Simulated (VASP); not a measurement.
Here is a VASP 6.6.1 calculation.

The input INCAR:

```
PREC = Accurate ; ENCUT = 600
EDIFF = 1E-6 ; ISMEAR = -1
SIGMA = 0.05 ; LREAL = F
LASPH = T ; NELM = 80
ALGO = Normal ; ISIF = 3
LWAVE = F ; LCHARG = F
GGA = RE ; IVDW = 12
IBRION = 2 ; NSW = 60
EDIFFG = -0.01
```

KPOINTS

```
regular mesh
0
Gamma
  7 7 4
```

Contents of POSCAR:

```
CdS
1.0
    4.1500000000      0.0000000000      0.0000000000
   -2.0750000000      3.5940054257      0.0000000000
    0.0000000000      0.0000000000      6.7370000000
Cd S
2 2
Direct
    0.6666666667      0.3333333333      0.5000000000
    0.3333333333      0.6666666667      0.0000000000
    0.6666666667      0.3333333333      0.8750000000
    0.3333333333      0.6666666667      0.3750000000
```

Potentials or basis: VASP PAW PBE potentials, release 64 (Cd, S).

Command:

```console
$ cat potpaw_PBE.64/Cd/POTCAR potpaw_PBE.64/S/POTCAR > POTCAR
$ mpirun -np 1 vasp_std > vasp.out
```

Q: Predict the relaxed volume.

A: 24.98 Å³/atom.

Q: What does it give for the space group after relaxing (to 0.05 Å)?

A: P6_3mc (No. 186).

Q: What does it give for the relaxed cell?

A: a = 4.137 Å, b = 4.137 Å, c = 6.744 Å, α = 90.00°, β = 90.00°, γ = 120.00°.

Forces on the atoms (eV/Å):
```
Cd   0.000  0.000 -0.004
Cd   0.000  0.000 -0.004
S    0.000  0.000  0.004
S    0.000  0.000  0.004
```

Caveat: the PAW data sets were made with another functional, which shifts forces and pressure a little.

Run time: the revPBE+D3(BJ) cell relaxation behind this (4 atoms in its input) took 52 s of wall time on one MPI rank of Intel Xeon 6975P-C (Granite Rapids). The host was shared, so the time is rough.
